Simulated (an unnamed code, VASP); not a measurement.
# CuTe in two plane-wave programs, part 2 of 2

Wanted: the spread between two codes on one cell, functional and k mesh.

VASP 6.6.1 and the unnamed code.

So far: Starting point; VASP: single point, PBEsol.

**3. The unnamed code: single point, PBEsol**

Level of this step: the unnamed code beside VASP: Kohn-Sham DFT, plane waves, PBEsol (unnamed code).

The unnamed code runs on its default PAW (the set named soft_2) files.

The same cell, functional, mesh and smearing now go to the unnamed code, which takes its cutoff from its data sets.

input.yaml

```yaml
crystal:
  lattice:
    - [3.155, 0.0, 0.0]
    - [0.0, 4.092, 0.0]
    - [0.0, 0.0, 6.956]
  atoms:
    - { symbol: Te, position: [0.5, 0.5, 0.7787] }
    - { symbol: Te, position: [0.0, 0.0, 0.2213] }
    - { symbol: Cu, position: [0.5, 0.0, 0.5473], spin: 0.6 }
    - { symbol: Cu, position: [0.0, 0.5, 0.4527], spin: -0.6 }
hamiltonian:
  xc: pbesol
  pseudopotentials: { kind: paw }
magnetization:
  spin_polarized: true
kpoints:
  mp_grid: { grid: [8, 6, 4] }
scf:
  occupations: { method: gaussian, width: 0.05 }
  n_extra_bands: 7
output:
  forces: true
  stress: true
  eigenvalues: true
```

The run is started by

```
> dft run input.yaml --threads 2 --pin off --max-ram 4608MiB --backend cpu --events-out ev --progress --plain --runs-dir out
```

Numbers of over 12 decimals in the logs are rounded to 6 here.

The program printed:

```text
scf.n_extra_bands = 7 over 35 filled bands (N_el = 70.0): the run solves 42 bands
Engine: dft, x86_64-unknown-linux-gnu
Pseudopotentials: kind: paw
Pseudopotential: Te, paw, valence charge 16, recommended cutoff 420 eV (normal), Te.paw
Pseudopotential: Cu, paw, valence charge 19, recommended cutoff 420 eV (normal), Cu.paw
Functional definition: PBEsol
  exchange = pbesol_x
  correlation = pbesol_c
Crystal: 4 atoms, lattice volume = 89.804 Å³
Basis set: ecut = 420 eV, 1773 PW (Γ), exchange–correlation on 48×60×96 points (8 copies of the dense FFT grid, shifted against one another)
Bands: 42, of which v1, the nominal top of the filled ones, is band 35 counted from 1 (34 counted from 0)
Symmetry: 4 space group operations
Space group: Pmm2 (ITA 25), of the structure as read, at distance tolerance 4.5e-5 Å
Magnetic group: BNS 59.408 (UNI 506), of the structure as read, at distance tolerance 4.5e-5 Å
k-points: 60 of 192 (time reversal used)
Non-local potential: Te, projectors of the file, l = 0: 2, l = 1: 2, l = 2: 2, l = 3: 2
Non-local potential: Cu, projectors of the file, l = 0: 3, l = 1: 2, l = 2: 3, l = 3: 1
PAW form: soft (Blöchl's): semilocal exchange-correlation on the pseudo side does not see the compensation charge
PAW frozen core: Te, regenerated for the run's functional, and the local potential with it (the file was generated under x = pbe(κ = 0.804, μ = 0.219515), c = pbe(β = 0.066725))
PAW frozen core: Cu, regenerated for the run's functional, and the local potential with it (the file was generated under x = pbe(κ = 0.804, μ = 0.219515), c = pbe(β = 0.066725))
PAW one-centre angular grid: Te, 590 points (default); XC on 64 Gauss nodes
PAW one-centre angular grid: Cu, 590 points (default); XC on 64 Gauss nodes
Initial density: superposition of atomic densities (chi_scale 0.1, normalization cell)
Starting moments: Σ|m| = 1.2 μB on 2 of 4 sites
Starting magnetic order: antiferromagnet; an inversion exchanges its spin sublattices: spin-degenerate at every k-point
Initial wavefunctions: pseudopotential atomic-orbital guess
Functional: x = pbesol(κ = 0.804, μ = 0.123457), c = pbesol(β = 0.046)
SCF iter   1: F=—  HF=-26982.578273 eV  |F-HF|=—  |Δ(HF+E_count)|=         —  Δρ=8.28e-2 (↑8.28e-2 ↓8.28e-2)  dr2=1.53e1  dr2_m=7.36e-1  M=-0.000 μB ∫|m|=0.379 μB  β_m=0.30  ethr=3.10e-3  ⟨swp⟩=7.0  Hψ=19965  notcnv=0  defer=12
preconditioner: auto → Kerker (q_TF=auto, 2.617 Å⁻¹)  [metal: Δε(μ)=0.024 eV  Ē_g=7.761 eV  σ=0.050 eV  W_gap=0.26  n_scr=24 (ndim 8)  ℏωp=22.8 eV  f_vac=0.047  D(μ)=2.14/eV (n_scr^D=12)]
spin=Collinear: Kerker preconditioning applied to the charge; magnetization (m = ρ↑ − ρ↓) channel mixes plain (no charge-response kernel on spin).
SCF iter   2: F=—  HF=-26981.233660 eV  |F-HF|=—  |Δ(HF+E_count)|=    1.34e0  Δρ=3.41e-2 (↑3.41e-2 ↓3.41e-2)  dr2=5.97e-1  dr2_m=7.42e-1  M=-0.000 μB ∫|m|=0.143 μB  β_m=0.30  ethr=3.10e-3  ⟨swp⟩=2.5  Hψ=10868  notcnv=0  defer=300
SCF iter   3: F=—  HF=-26980.891949 eV  |F-HF|=—  |Δ(HF+E_count)|=   3.42e-1  Δρ=2.45e-2 (↑2.45e-2 ↓2.45e-2)  dr2=4.91e-1  dr2_m=3.79e-1  M=0.000 μB ∫|m|=0.133 μB  β_m=0.30  ethr=8.52e-4  ⟨swp⟩=2.2  Hψ=10632  notcnv=0  defer=296
SCF iter   4: F=—  HF=-26980.764388 eV  |F-HF|=—  |Δ(HF+E_count)|=   1.28e-1  Δρ=1.73e-2 (↑1.73e-2 ↓1.73e-2)  dr2=8.78e-2  dr2_m=2.27e-1  M=-0.000 μB ∫|m|=0.092 μB  β_m=0.30  ethr=7.01e-4  ⟨swp⟩=2.0  Hψ=7092  notcnv=0  defer=296
SCF iter   5: F=—  HF=-26980.785488 eV  |F-HF|=—  |Δ(HF+E_count)|=   2.11e-2  Δρ=1.54e-2 (↑1.54e-2 ↓1.54e-2)  dr2=2.30e-1  dr2_m=1.30e-1  M=0.000 μB ∫|m|=0.068 μB  β_m=0.30  ethr=1.25e-4  ⟨swp⟩=2.0  Hψ=10138  notcnv=0  defer=300
SCF iter   6: F=—  HF=-26980.766383 eV  |F-HF|=—  |Δ(HF+E_count)|=   1.91e-2  Δρ=9.57e-3 (↑9.57e-3 ↓9.57e-3)  dr2=2.95e-2  dr2_m=7.14e-2  M=-0.000 μB ∫|m|=0.055 μB  β_m=0.30  ethr=1.25e-4  ⟨swp⟩=2.1  Hψ=6408  notcnv=0  defer=300
Mixer restart at iter 6: flushing history
spin-set hold released at iteration 6 (site moments contracting): the magnetisation degrees of freedom join the quasi-Newton model from the next iteration; the mixer history was flushed
SCF iter   7: F=—  HF=-26980.768391 eV  |F-HF|=—  |Δ(HF+E_count)|=   2.01e-3  Δρ=7.05e-3 (↑7.05e-3 ↓7.05e-3)  dr2=5.82e-3  dr2_m=3.96e-2  M=0.000 μB ∫|m|=0.044 μB  β_m=0.60  ethr=4.21e-5  ⟨swp⟩=2.0  Hψ=6770  notcnv=0  defer=300
SCF iter   8: F=—  HF=-26980.788851 eV  |F-HF|=—  |Δ(HF+E_count)|=   2.05e-2  Δρ=4.88e-3 (↑4.87e-3 ↓4.88e-3)  dr2=4.78e-2  dr2_m=4.57e-3  M=-0.000 μB ∫|m|=0.017 μB  β_m=0.52  ethr=8.32e-6  ⟨swp⟩=2.0  Hψ=9964  notcnv=0  defer=298
SCF iter   9: F=—  HF=-26980.777137 eV  |F-HF|=—  |Δ(HF+E_count)|=   1.17e-2  Δρ=8.31e-4 (↑8.31e-4 ↓8.31e-4)  dr2=1.97e-3  dr2_m=6.27e-6  M=0.000 μB ∫|m|=0.003 μB  β_m=0.70  ethr=8.32e-6  ⟨swp⟩=2.0  Hψ=10248  notcnv=0  defer=298
SCF iter  10: F=—  HF=-26980.776727 eV  |F-HF|=—  |Δ(HF+E_count)|=   4.10e-4  Δρ=2.45e-4 (↑2.45e-4 ↓2.39e-4)  dr2=3.99e-4  dr2_m=2.22e-6  M=-0.000 μB ∫|m|=0.001 μB  β_m=0.85  ethr=2.81e-6  ⟨swp⟩=2.0  Hψ=6104  notcnv=0  defer=298
SCF iter  11: F=—  HF=-26980.776764 eV  |F-HF|=—  |Δ(HF+E_count)|=   3.71e-5  Δρ=2.93e-4 (↑2.92e-4 ↓2.93e-4)  dr2=3.99e-4  dr2_m=3.65e-8  M=-0.000 μB ∫|m|=0.000 μB  β_m=0.93  ethr=5.70e-7  ⟨swp⟩=1.0  Hψ=4743  notcnv=0  defer=298
SCF iter  12: F=—  HF=-26980.776786 eV  |F-HF|=—  |Δ(HF+E_count)|=   2.17e-5  Δρ=3.97e-4 (↑3.97e-4 ↓3.87e-4)  dr2=3.73e-4  dr2_m=2.07e-8  M=-0.000 μB ∫|m|=0.000 μB  β_m=0.60  ethr=5.70e-7  ⟨swp⟩=2.0  Hψ=6318  notcnv=0  defer=298
SCF iter  13: F=—  HF=-26980.776708 eV  |F-HF|=—  |Δ(HF+E_count)|=   7.72e-5  Δρ=5.09e-5 (↑4.19e-5 ↓5.09e-5)  dr2=6.86e-6  dr2_m=1.28e-7  M=-0.000 μB ∫|m|=0.000 μB  β_m=0.80  ethr=5.33e-7  ⟨swp⟩=2.0  Hψ=6256  notcnv=0  defer=298
SCF iter  14: F=—  HF=-26980.776711 eV  |F-HF|=—  |Δ(HF+E_count)|=   2.77e-6  Δρ=1.13e-5 (↑1.10e-5 ↓1.13e-5)  dr2=3.52e-7  dr2_m=2.00e-8  M=-0.000 μB ∫|m|=0.000 μB  β_m=0.88  ethr=9.79e-9  ⟨swp⟩=2.0  Hψ=6613  notcnv=0  defer=298
SCF iter  15: F=—  HF=-26980.776711 eV  |F-HF|=—  |Δ(HF+E_count)|=   4.37e-8  Δρ=2.81e-6 (↑1.70e-6 ↓2.81e-6)  dr2=1.63e-8  dr2_m=9.41e-10  M=-0.000 μB ∫|m|=0.000 μB  β_m=0.94  ethr=1.43e-10  ⟨swp⟩=10.3  Hψ=21660  notcnv=0
SCF iter  16: F=-26980.776711 eV  HF=-26980.776711 eV  |F-HF|=3.78e-10  |Δ(HF+E_count)|=   2.60e-9  Δρ=6.34e-7 (↑6.34e-7 ↓5.89e-7)  dr2=1.83e-9  dr2_m=6.06e-12  M=-0.000 μB ∫|m|=0.000 μB  ethr=2.32e-11  ⟨swp⟩=3.1  Hψ=12362  notcnv=0
SCF 1 converged in 16 iterations: F = -26980.776711 eV  dr2 = 1.83e-9
  greatest PAW one-centre occupation: 1.000 electrons in one spin orbital (limit 2), on the Cu atom at site 3 (counted from 0), in its partial waves of l = 0
WARN: the starting moments were not kept: the SCF closed with an absolute magnetisation of 4.3e-6 μB, where they sum to 1.2 μB in size (2 sites). That is at most 0.1 of that sum. Measured as dr2_m measures the in/out step, that magnetisation stands 1.7e-12 eV from none, at or under the dr2_threshold of 1.0e-7 eV: it is no larger than a step whose dr2_m would equal this threshold. The system may hold no moment; this S [...]
SCF converged after 16 iterations
Magnetization: -0.0000 μB (35.0000 up, 35.0000 down)
Absolute magnetization: 0.0000 μB (∫|ρ↑−ρ↓|, with the PAW one-centre terms)
Spin contamination: 0.0000 ħ² per cell (⟨S²⟩ above its minimum at these occupations)
Per-site moments (μB) at R_I (Å): [(-2.6579819641690986e-7, 1.073847), (2.5430681357655313e-7, 1.073847), (-6.450298576001068e-9, 1.073847), (-5.270432593904483e-10, 1.073847)]
Free energy (F): -26980.776711 eV
Harris-Foulkes:  -26980.776711 eV  (|F-HF|=3.78e-10)
Internal energy: -26980.774315 eV  (E = F + TS)
E sigma→0 (E₀):  -26980.775513 eV
Entropy (-TS):   -0.002396 eV (-0.599 meV/atom)
Fermi energy:    10.877997 eV
--- Per-component energies (eV) ---
  E_band       = -1396.075735
  E_kinetic    = 961.862351
  E_local      = -15236.632858  (includes V_loc(G=0)·N_el)
  E_nonlocal   = 178.262796
  E_hartree    = 7407.325872
  E_xc         = -423.329999
  E_vxc        = -437.179363  (∫ρ·V_xc dr)
  E_paw        = -12431.716164  (= ΣΔE_a)
  E_vpaw       = -1677.041110  (= ΣTr[D̂ρ^β])
  E_aug_tail   = 0.000170  (compensation charges beyond the density's cutoff)
  E_ewald      = -7437.708518
  E_core_change = 1.162035  (= ΣΔE_core)
  E_smearing   = -0.002396  (= −TS)
  E_closure    = -0.000000  (closes the sum)
  Σ components = -26980.776711   (vs F -26980.776711, Δ=0.00e0)
--- Forces (eV/Å), atoms counted from 1 ---
  atom   1  Te    -0.00000000     0.00000000    -0.28945805
  atom   2  Te     0.00000000     0.00000000     0.28945755
  atom   3  Cu    -0.00000000     0.00000000    -0.12132576
  atom   4  Cu     0.00000000     0.00000000     0.12132655
  max |Σ_I F_I| component: 2.86e-7 eV/Å
--- Stress (GPa, compression-positive) ---
       -2.909556       0.000000      -0.000000
        0.000000      -3.215530       0.000000
       -0.000000       0.000000      -2.202175
  P = ⅓ Tr σ = -2.7758 GPa (-27.758 kbar)
--- Band table (eV; the first three rows and the last of 120) ---
  k-point 0 ↑: bands = [... 31 lower, 9.1298, 9.9605, 11.1854, 12.4274, 12.7277, 13.3798, 14.1247, 14.6063, ... 3 higher]
  k-point 1 ↑: bands = [... 31 lower, 9.1298, 9.3594, 10.8283, 12.8628, 13.0811, 13.6607, 13.9198, 15.1986, ... 3 higher]
  k-point 2 ↑: bands = [... 31 lower, 8.9113, 9.1298, 10.4843, 13.0739, 13.3982, 13.6430, 13.9707, 15.3224, ... 3 higher]
  k-point 59 ↓: bands = [... 31 lower, 8.8070, 9.0022, 9.0022, 9.5024, 9.5024, 14.4179, 14.4179, 14.6189, ... 3 higher]
```

Run time: 23 s. Hardware: 2 threads of Intel Xeon Platinum 8488C (Sapphire Rapids), shared host; peak memory 0.61 GiB; 44 s of CPU time.

The column dr2 measures how far the density is from self-consistency, as an energy; F and HF (Harris–Foulkes) agree once it is small.

The run ends at a pressure of -2.78 GPa, with forces up to 0.29 eV/Å.

**4. Comparison**

Known differences besides the PAW data sets themselves: the data sets hold 70 valence electrons in the unnamed code (default PAW (the set named soft_2) files) and 34 in VASP; the cutoff is 420 eV in the unnamed code and 400 eV in VASP; the unnamed code makes its cores anew for this functional, VASP keeps those of its PBE data sets. Total energies have different zeros and are not compared.

Both answers:

```
      quantity  unnamed  VASP  difference
pressure (GPa)   -2.78  -2.89       +0.11
```

Forces (eV/Å; atoms numbered as in POSCAR):

```
atom       unnamed x, y, z          VASP x, y, z
 Te1  0.000, 0.000, -0.289  0.000, 0.000, -0.252
 Te2   0.000, 0.000, 0.289   0.000, 0.000, 0.252
 Cu3  0.000, 0.000, -0.121  0.000, 0.000, -0.119
 Cu4   0.000, 0.000, 0.121   0.000, 0.000, 0.119
```

The forces differ by 15 meV/Å r.m.s., which is 13.3 % of the r.m.s. force of 0.11 eV/Å (both taken over all components). The unnamed code's pressure holds a Pulay correction of 0.05 GPa; VASP's holds none.

**5. Looking for the cause**

The difference is large enough to ask for its cause, so further runs change the set-up of one program at a time, as the table lists.

```
                                                           run  r.m.s. force difference (meV/Å)
                                                      as above                               15
cores kept as stored, as VASP does, whose cores stay as stored                               14
                   norm-conserving potentials (cutoff 1252 eV)                               18
```

Wall times of the further runs, in the table's order: the unnamed code 23 s and the unnamed code 83 s, on 2 threads of Intel Xeon Platinum 8488C (Sapphire Rapids), shared host.

**6. Results**

- r.m.s. force difference (single point, PBEsol): 15 meV/Å

**Reading.** The r.m.s. force difference is 15 meV/Å (single point, PBEsol), beyond the 12 meV/Å picked in this series as the mark of a large difference. For single point, PBEsol: no further run halves the r.m.s. force difference; only the unnamed code's side was varied. 2 further runs on this material are not shown. How closely two codes agree says nothing of how well the functional describes the real material.

[Lines on the potential files, build, host, timing and source positions are cut from VASP's logs without a mark.]

[Logs are printed without paths, hosts, clocks, repeated set-up lines and the standing remarks that a program may print on its own settings, such as how far it seeks lower states.]

[Hosts, paths, dates, database ids (printed as entryN), source tags and the programs' standing remarks are cut or masked in the printed files.]
